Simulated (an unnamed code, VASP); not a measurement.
# Cross-check of AlP between VASP and the unnamed code, part 2 of 2

One calculation is typed for both programs; each brings its own data sets and cutoff. How far apart do they land? The cell is taken from a series of VASP runs on this material, whose earlier steps may have relaxed, scaled or displaced it; both programs get it as it stands.

VASP 6.6.1 and the unnamed code.

So far: Set-up; VASP: relaxation of cell and atoms, HSE06.

**3. The unnamed code: relaxation of cell and atoms, HSE06**

Level of this step: the unnamed code beside VASP: Kohn-Sham DFT, plane waves, HSE06 (unnamed code).

The unnamed code runs on its default PAW (the set named soft_2) files.

The same cell, functional, mesh and smearing now go to the unnamed code, which takes its cutoff from its data sets.

The input, input.yaml:

```yaml
crystal:
  lattice:
    - [0.0, 2.736327138, 2.736327138]
    - [2.736327138, 0.0, 2.736327138]
    - [2.736327138, 2.736327138, 0.0]
  atoms:
    - { symbol: P, position: [0.25, 0.25, 0.25] }
    - { symbol: Al, position: [0.0, 0.0, 0.0] }
hamiltonian:
  xc: { exchange: pbe, correlation: pbe, exx: { coeff: 0.25, omega: 0.2 } }
  pseudopotentials: { kind: paw }
kpoints:
  mp_grid: { grid: [5, 5, 5] }
scf:
  occupations: { method: gaussian, width: 0.03 }
relax:
  f_tol: 0.01
  max_steps: 60
  cell: { stress_tol: 0.05 }
output:
  forces: true
  stress: true
```

Launch:

```sh
$ dft run input.yaml --threads 4 --pin off --max-ram 9216MiB --backend cpu --events-out ev --progress --plain --runs-dir out
```

Numbers of over 12 decimals in the logs are rounded to 6 here.

Output:

```text
Engine: dft, aarch64-unknown-linux-gnu
Pseudopotentials: kind: paw
Pseudopotential: P, paw, valence charge 5, recommended cutoff 420 eV (normal), P.paw
Pseudopotential: Al, paw, valence charge 3, recommended cutoff 420 eV (normal), Al.paw
Functional definition: unnamed
  parameter a_1 = 0.25
  parameter omega_1 = 0.2/angstrom
  exchange = pbe_x + (-a_1)*pbe_x_sr(omega_1) + a_1*exact_x_sr(omega_1)
  correlation = pbe_c
Crystal: 2 atoms, lattice volume = 40.976 Å³
Basis set: ecut = 420 eV, 821 PW (Γ), exchange–correlation on 54×54×54 points (8 copies of the dense FFT grid, shifted against one another)
Bands: 8, of which v1, the nominal top of the filled ones, is band 4 counted from 1 (3 counted from 0)
Symmetry: 24 space group operations
Space group: F-43m (ITA 216), of the structure as read, at distance tolerance 3.4e-5 Å
k-points: 10 of 125 (time reversal used)
Non-local potential: P, projectors of the file, l = 0: 2, l = 1: 2, l = 2: 2
Non-local potential: Al, projectors of the file, l = 0: 2, l = 1: 2, l = 2: 1
PAW form: soft (Blöchl's): semilocal exchange-correlation on the pseudo side does not see the compensation charge
PAW frozen core: P, regenerated for the run's functional, and the local potential with it (the file was generated under x = pbe(κ = 0.804, μ = 0.219515), c = pbe(β = 0.066725))
PAW frozen core: Al, regenerated for the run's functional, and the local potential with it (the file was generated under x = pbe(κ = 0.804, μ = 0.219515), c = pbe(β = 0.066725))
PAW one-centre angular grid: P, 110 points (default); XC on 64 Gauss nodes
PAW one-centre angular grid: Al, 110 points (default); XC on 64 Gauss nodes
Initial density: superposition of atomic densities (neutral atoms: chi_scale 0, normalization atom), corrected by the library's trained network
Initial wavefunctions: pseudopotential atomic-orbital guess
Functional: x = pbe(κ = 0.804, μ = 0.219515), c = pbe(β = 0.066725), warm-up for x = pbe(κ = 0.804, μ = 0.219515) + 0.25 (exact − pbe) at short range (hse, ω = 0.2 Å⁻¹), c = pbe(β = 0.066725)
SCF iter   1: F=—  HF=-1294.406297 eV  |F-HF|=—  |Δ(HF+E_count)|=         —  Δρ=8.96e-4  dr2=5.07e-4  ethr=1.77e-3  ⟨swp⟩=7.9  Hψ=434  notcnv=0
preconditioner: auto → none  [insulator: Δε(μ)=1.816 eV  Ē_g=9.972 eV  σ=0.030 eV  W_gap=1.00  n_scr=8 (ndim 8)  ℏωp=16.4 eV  f_vac=0.000  D(μ)=0.00/eV (n_scr^D=0)]
iter 2 solved again at ethr=3.13e-7 eV; its pass at ethr=6.33e-6 eV (dr2=2.50e-5 eV) is discarded
SCF iter   2: F=-1294.406370 eV  HF=-1294.406332 eV  |F-HF|=3.81e-5  |Δ(HF+E_count)|=   3.42e-5  Δρ=2.98e-4  dr2=2.53e-5  ethr=3.13e-7  ⟨swp⟩=2.5  Hψ=357  notcnv=0  defer=1
SCF 1 stopped early in 2 iterations: F = -1294.406370 eV  dr2 = 2.53e-5
  greatest PAW one-centre occupation: 0.779 electrons in one spin orbital (limit 2), on the P atom at site 0 (counted from 0), in its partial waves of l = 0
Initial density: handed on by an earlier stage of this run
Initial wavefunctions: those handed on with the density
Functional: x = pbe(κ = 0.804, μ = 0.219515) + 0.25 (exact − pbe) at short range (hse, ω = 0.2 Å⁻¹), c = pbe(β = 0.066725)
Exchange kernel: α = 0.2500, screened, ω = 0.2000 Å⁻¹, Wigner–Seitz truncation, v(0) = 1124.6008 eV·Å³, q-mesh 5×5×5, nearest image of the exchange supercell L = 19.35 Å, pair-density grid 15×15×15, without the augmentation charges, whose exchange is taken in its separable form by FFT convolution over the k-point mesh (sized by the pseudopotential files, 24×24×24 at the most), smooth part of the exact exchange by density-matrix convolution
Frozen-core exchange: fock
SCF iter   1: F=—  HF=-1295.426490 eV  |F-HF|=—  |Δ(HF+E_count)|=         —  Δρ=2.42e-3  dr2=2.16e-3  ethr=3.16e-6  ⟨swp⟩=7.3  Hψ=437  notcnv=0
preconditioner: auto → none  [insulator: Δε(μ)=2.531 eV  Ē_g=11.421 eV  σ=0.030 eV  W_gap=1.00  n_scr=8 (ndim 8)  ℏωp=16.4 eV  f_vac=0.000  D(μ)=0.00/eV (n_scr^D=0)]
SCF iter   2: F=—  HF=-1295.425504 eV  |F-HF|=—  |Δ(HF+E_count)|=   9.86e-4  Δρ=1.12e-3  dr2=5.66e-4  ethr=3.16e-6  ⟨swp⟩=3.1  Hψ=164  notcnv=0
SCF iter   3: F=—  HF=-1295.427384 eV  |F-HF|=—  |Δ(HF+E_count)|=   1.88e-3  Δρ=4.27e-4  dr2=7.45e-5  ethr=3.16e-6  ⟨swp⟩=3.9  Hψ=178  notcnv=0
SCF iter   4: F=—  HF=-1295.427360 eV  |F-HF|=—  |Δ(HF+E_count)|=   2.37e-5  Δρ=5.56e-5  dr2=4.78e-6  ethr=8.28e-7  ⟨swp⟩=2.0  Hψ=123  notcnv=0
SCF iter   5: F=-1295.427390 eV  HF=-1295.427390 eV  |F-HF|=6.66e-7  |Δ(HF+E_count)|=   3.00e-5  Δρ=5.59e-5  dr2=1.13e-6  ethr=1.12e-8  ⟨swp⟩=4.1  Hψ=201  notcnv=0
SCF 2 stopped early in 5 iterations: F = -1295.427390 eV  dr2 = 1.13e-6
  greatest PAW one-centre occupation: 0.774 electrons in one spin orbital (limit 2), on the P atom at site 0 (counted from 0), in its partial waves of l = 0
hybrid outer 1: dexx = +2.308e-3 eV, tail = 3.23e-6 eV
Exchange kernel: α = 0.2500, screened, ω = 0.2000 Å⁻¹, Wigner–Seitz truncation, v(0) = 1124.6008 eV·Å³, q-mesh 5×5×5, nearest image of the exchange supercell L = 19.35 Å, pair-density grid 15×15×15, without the augmentation charges, whose exchange is taken in its separable form by FFT convolution over the k-point mesh (sized by the pseudopotential files, 24×24×24 at the most), smooth part of the exact exchange by density-matrix convolution
Frozen-core exchange: fock
[...]
SCF iter   5: F=—  HF=-1295.427403 eV  |F-HF|=—  |Δ(HF+E_count)|=  1.11e-10  Δρ=1.49e-7  dr2=3.49e-11  ethr=3.59e-12  ⟨swp⟩=2.5  Hψ=126  notcnv=0
SCF iter   6: F=-1295.427403 eV  HF=-1295.427403 eV  |F-HF|=8.19e-12  |Δ(HF+E_count)|=  1.62e-10  Δρ=1.23e-7  dr2=1.25e-11  ethr=1.00e-12  ⟨swp⟩=3.3  Hψ=152  notcnv=0
SCF 3 converged in 6 iterations: F = -1295.427403 eV  dr2 = 1.25e-11
  Residual-converged pass: ⟨swp⟩=4.2  Hψ=200  notcnv=0  max |occ|·‖R‖ = 9.2e-9 eV (tolerance 1.0e-8 eV)  dr2=1.29e-11  dr2_onsite=3.50e-13  max |Δocc| = 0.0e0
hybrid outer 2: dexx = +2.031e-8 eV, tail = 2.44e-10 eV, Δε = 1.18e-3 eV (about 1.72e-5 eV left of the loop's levels)
Exchange kernel: α = 0.2500, screened, ω = 0.2000 Å⁻¹, Wigner–Seitz truncation, v(0) = 1124.6008 eV·Å³, q-mesh 5×5×5, nearest image of the exchange supercell L = 19.35 Å, pair-density grid 15×15×15, without the augmentation charges, whose exchange is taken in its separable form by FFT convolution over the k-point mesh (sized by the pseudopotential files, 24×24×24 at the most), smooth part of the exact exchange by density-matrix convolution
Frozen-core exchange: fock
SCF iter   1: F=—  HF=-1295.427403 eV  |F-HF|=—  |Δ(HF+E_count)|=         —  Δρ=1.97e-7  dr2=1.01e-11  ethr=1.52e-11  ⟨swp⟩=9.0  Hψ=357  notcnv=0
preconditioner: auto → none  [insulator: Δε(μ)=2.563 eV  Ē_g=11.429 eV  σ=0.030 eV  W_gap=1.00  n_scr=8 (ndim 8)  ℏωp=16.4 eV  f_vac=0.000  D(μ)=0.00/eV (n_scr^D=0)]
SCF iter   2: F=-1295.427403 eV  HF=-1295.427403 eV  |F-HF|=0.00e0  |Δ(HF+E_count)|=  1.36e-12  Δρ=6.16e-8  dr2=7.77e-13  ethr=1.00e-12  ⟨swp⟩=2.0  Hψ=120  notcnv=0
SCF 4 converged in 2 iterations: F = -1295.427403 eV  dr2 = 7.77e-13
  Residual-converged pass: ⟨swp⟩=4.2  Hψ=202  notcnv=0  max |occ|·‖R‖ = 9.7e-9 eV (tolerance 1.0e-8 eV)  dr2=7.47e-13  dr2_onsite=8.06e-14  max |Δocc| = 0.0e0
hybrid outer 3: dexx = +5.961e-12 eV, tail = 1.86e-12 eV, Δε = 8.87e-6 eV (about 6.68e-7 eV left of the loop's levels), ΔF = 3.24e-17 eV/Å (tail 7.90e-18)
relax step   1: F+E_penalty+E_count = -1295.42740300 eV  Δ(F+E_penalty+E_count) = +0.000e0 eV  max|allowed force component| = 1.850e-16 eV/Å  Δτ_max = 0.0000 Å  P = +0.246 GPa  Ω = 40.976 Å³  (15 SCF iters, accepted)
[...]
relax step   2: F+E_penalty+E_count = -1295.42746581 eV  Δ(F+E_penalty+E_count) = -6.281e-5 eV  max|allowed force component| = 6.823e-17 eV/Å  Δτ_max = 0.0000 Å  P = +0.051 GPa  Ω = 41.064 Å³  energy of the carried Pulay correction = -1.802e-5 eV  (9 SCF iters, accepted)
[...]
relax step   3: F+E_penalty+E_count = -1295.42746473 eV  Δ(F+E_penalty+E_count) = +1.072e-6 eV  max|allowed force component| = 5.667e-17 eV/Å  Δτ_max = 0.0000 Å  P = +0.000 GPa  Ω = 41.086 Å³  energy of the carried Pulay correction = -2.268e-5 eV  (8 SCF iters, accepted)
[...]
relax step   4: F+E_penalty+E_count = -1295.42750029 eV  Δ(F+E_penalty+E_count) = -3.556e-5 eV  max|allowed force component| = 8.211e-17 eV/Å  Δτ_max = 0.0000 Å  P = +0.001 GPa  Ω = 41.086 Å³  stress off target by 1.27e-3 GPa  SCF on the basis re-selected at this cell (its energy is not comparable with the rows above)  (5 SCF iters)
basis re-selected at this cell: Δ(F+E_penalty+E_count) = -3.556e-5 eV, ΔP = +0.001 GPa vs the last step (what re-selecting the basis moved, of the pressure what is left beyond the Pulay correction that the steps carried, after the strain that the cell walked since its last selection, with what the two solves' SCF thresholds leave and, on support functions, any second-order correction that the steps lacked; it is no m [...]
hybrid SCF converged: 2 outer / 5 inner (+0 warm-up), last move |dexx| = 2.42e-13 eV, tail = 2.45e-13 eV
Stability not checked: this state was not tested for a lower state beside it, because the functional holds exact exchange (a hybrid, or Hartree-Fock), whose exchange loop this test does not read (fock_operator; see scf.lower_state_search)
Free energy (F): -1295.427500 eV
Frozen-core exchange: fock
Harris-Foulkes:  -1295.427500 eV  (|F-HF|=0.00e0)
Internal energy: -1295.427500 eV  (E = F + TS)
E sigma→0 (E₀):  -1295.427500 eV
Fermi energy:    5.757958 eV
--- Per-component energies (eV) ---
  E_band       = -3.122499
  E_kinetic    = 93.824785
  E_local      = -82.457365  (includes V_loc(G=0)·N_el)
  E_nonlocal   = 43.758366
  E_hartree    = 25.310619
  E_xc         = -82.819648
  E_vxc        = -73.417120  (∫ρ·V_xc dr)
  E_exx        = -11.969853  (= α·E_x^exact, valence–valence)
  E_paw        = -1044.431641  (= ΣΔE_a)
  E_vpaw       = -11.512700  (= ΣTr[D̂ρ^β])
  E_aug_tail   = 0.000001  (compensation charges beyond the density's cutoff)
  E_ewald      = -236.522160
  E_core_change = -0.120604  (= ΣΔE_core)
  E_smearing   = -0.000000  (= −TS)
  E_closure    = 0.000000  (closes the sum)
  Σ components = -1295.427500   (vs F -1295.427500, Δ=0.00e0)
--- Forces (eV/Å), atoms counted from 1 ---
  atom   1  P     -0.00000000     0.00000000     0.00000000
  atom   2  Al     0.00000000    -0.00000000    -0.00000000
  max |Σ_I F_I| component: 4.86e-17 eV/Å
--- Stress (GPa, compression-positive) ---
        0.001267       0.000000      -0.000000
        0.000000       0.001267       0.000000
       -0.000000      -0.000000       0.001267
  P = ⅓ Tr σ = 0.0013 GPa (0.013 kbar)
--- Band table (eV; the first three rows and the last of 10) ---
  k-point 0: bands = ["-8.2193", "4.4744", "4.4744", "4.4744", "8.6624", "9.9870"]
  k-point 1: bands = ["-7.7476", "1.9010", "4.1291", "4.1291", "8.8757", "10.5483"]
  k-point 2: bands = ["-6.6576", "-1.0474", "3.7041", "3.7041", "8.2227", "10.3421"]
  k-point 9: bands = ["-5.8695", "-0.7841", "1.1327", "2.1448", "9.3131", "10.5607"]
  guard bands above this table: 2 of the run's 8 bands. The solve was not asked for them (output.publish_guard_bands: true or output.eigenvalues: true publishes all)
--- Relaxed structure (3 steps of the walk, 3 accepted, 1 SCFs on fresh bases) ---
  F+E_penalty+E_count = -1295.42750029 eV   max|allowed force component| = 8.211e-17 eV/Å   (the final SCF, on the basis selected at the relaxed cell)
  cell:  # Å, volume = 41.0864 Å³
    - [0, 2.738772, 2.738772]
    - [2.738772, 0, 2.738772]
    - [2.738772, 2.738772, 0]
  atoms:
    - { symbol: P, position: [0.250000, 0.250000, 0.250000] }
    - { symbol: Al, position: [0, 0, 0] }
```

Wall time 13 s (4 threads of Arm Neoverse V1, shared host); peak memory 0.67 GiB; 47 s of CPU time.

**4. Side by side**

Known differences besides the potentials themselves: exact exchange at q = 0 is treated differently, which shows on coarse meshes; VASP keeps PBE cores, the unnamed code makes them for the functional; both relaxations stop at a tolerance, which leaves soft axes loose, and VASP keeps its plane-wave basis; the cutoff is 420 eV in the unnamed code and 450 eV in VASP; the unnamed code adds a Pulay correction to the stress that steers its cell, VASP none; VASP takes a coarser grid for exact exchange (PRECFOCK = Fast). Total energies have different zeros and are not compared.

Compared:

| quantity | unnamed code | VASP | difference |
| --- | --- | --- | --- |
| volume (Å³) | 41.09 | 40.98 | +0.27 % |
| edge a after relaxation, in the typed setting (Å) | 3.873 | 3.870 | +0.09 % |

The walks stopped with 0.00 GPa left in the unnamed code and 0.00 GPa in VASP; each walk ends within a tolerance, so the volume difference is uncertain by about these residues over the bulk modulus, most in soft cells.

**5. What came out**

* difference in volume (relaxation of cell and atoms, HSE06): 0.27 %

In words: The difference in volume is 0.27 % (relaxation of cell and atoms, HSE06), within the 1.2 % picked in this series as the mark of a large difference, as far as the stopping tolerances let one tell. Such differences can come from data sets, numerical settings and the points named under the comparisons, not from the functional's error against experiment.

[Lines on the potential files, build, host, timing and source positions are cut from VASP's logs without a mark.]

[Logs are printed without paths, hosts, clocks, repeated set-up lines and the standing remarks that a program may print on its own settings, such as how far it seeks lower states.]

[Hosts, paths, dates, database ids (printed as entryN), source tags and the programs' standing remarks are cut or masked in the printed files.]
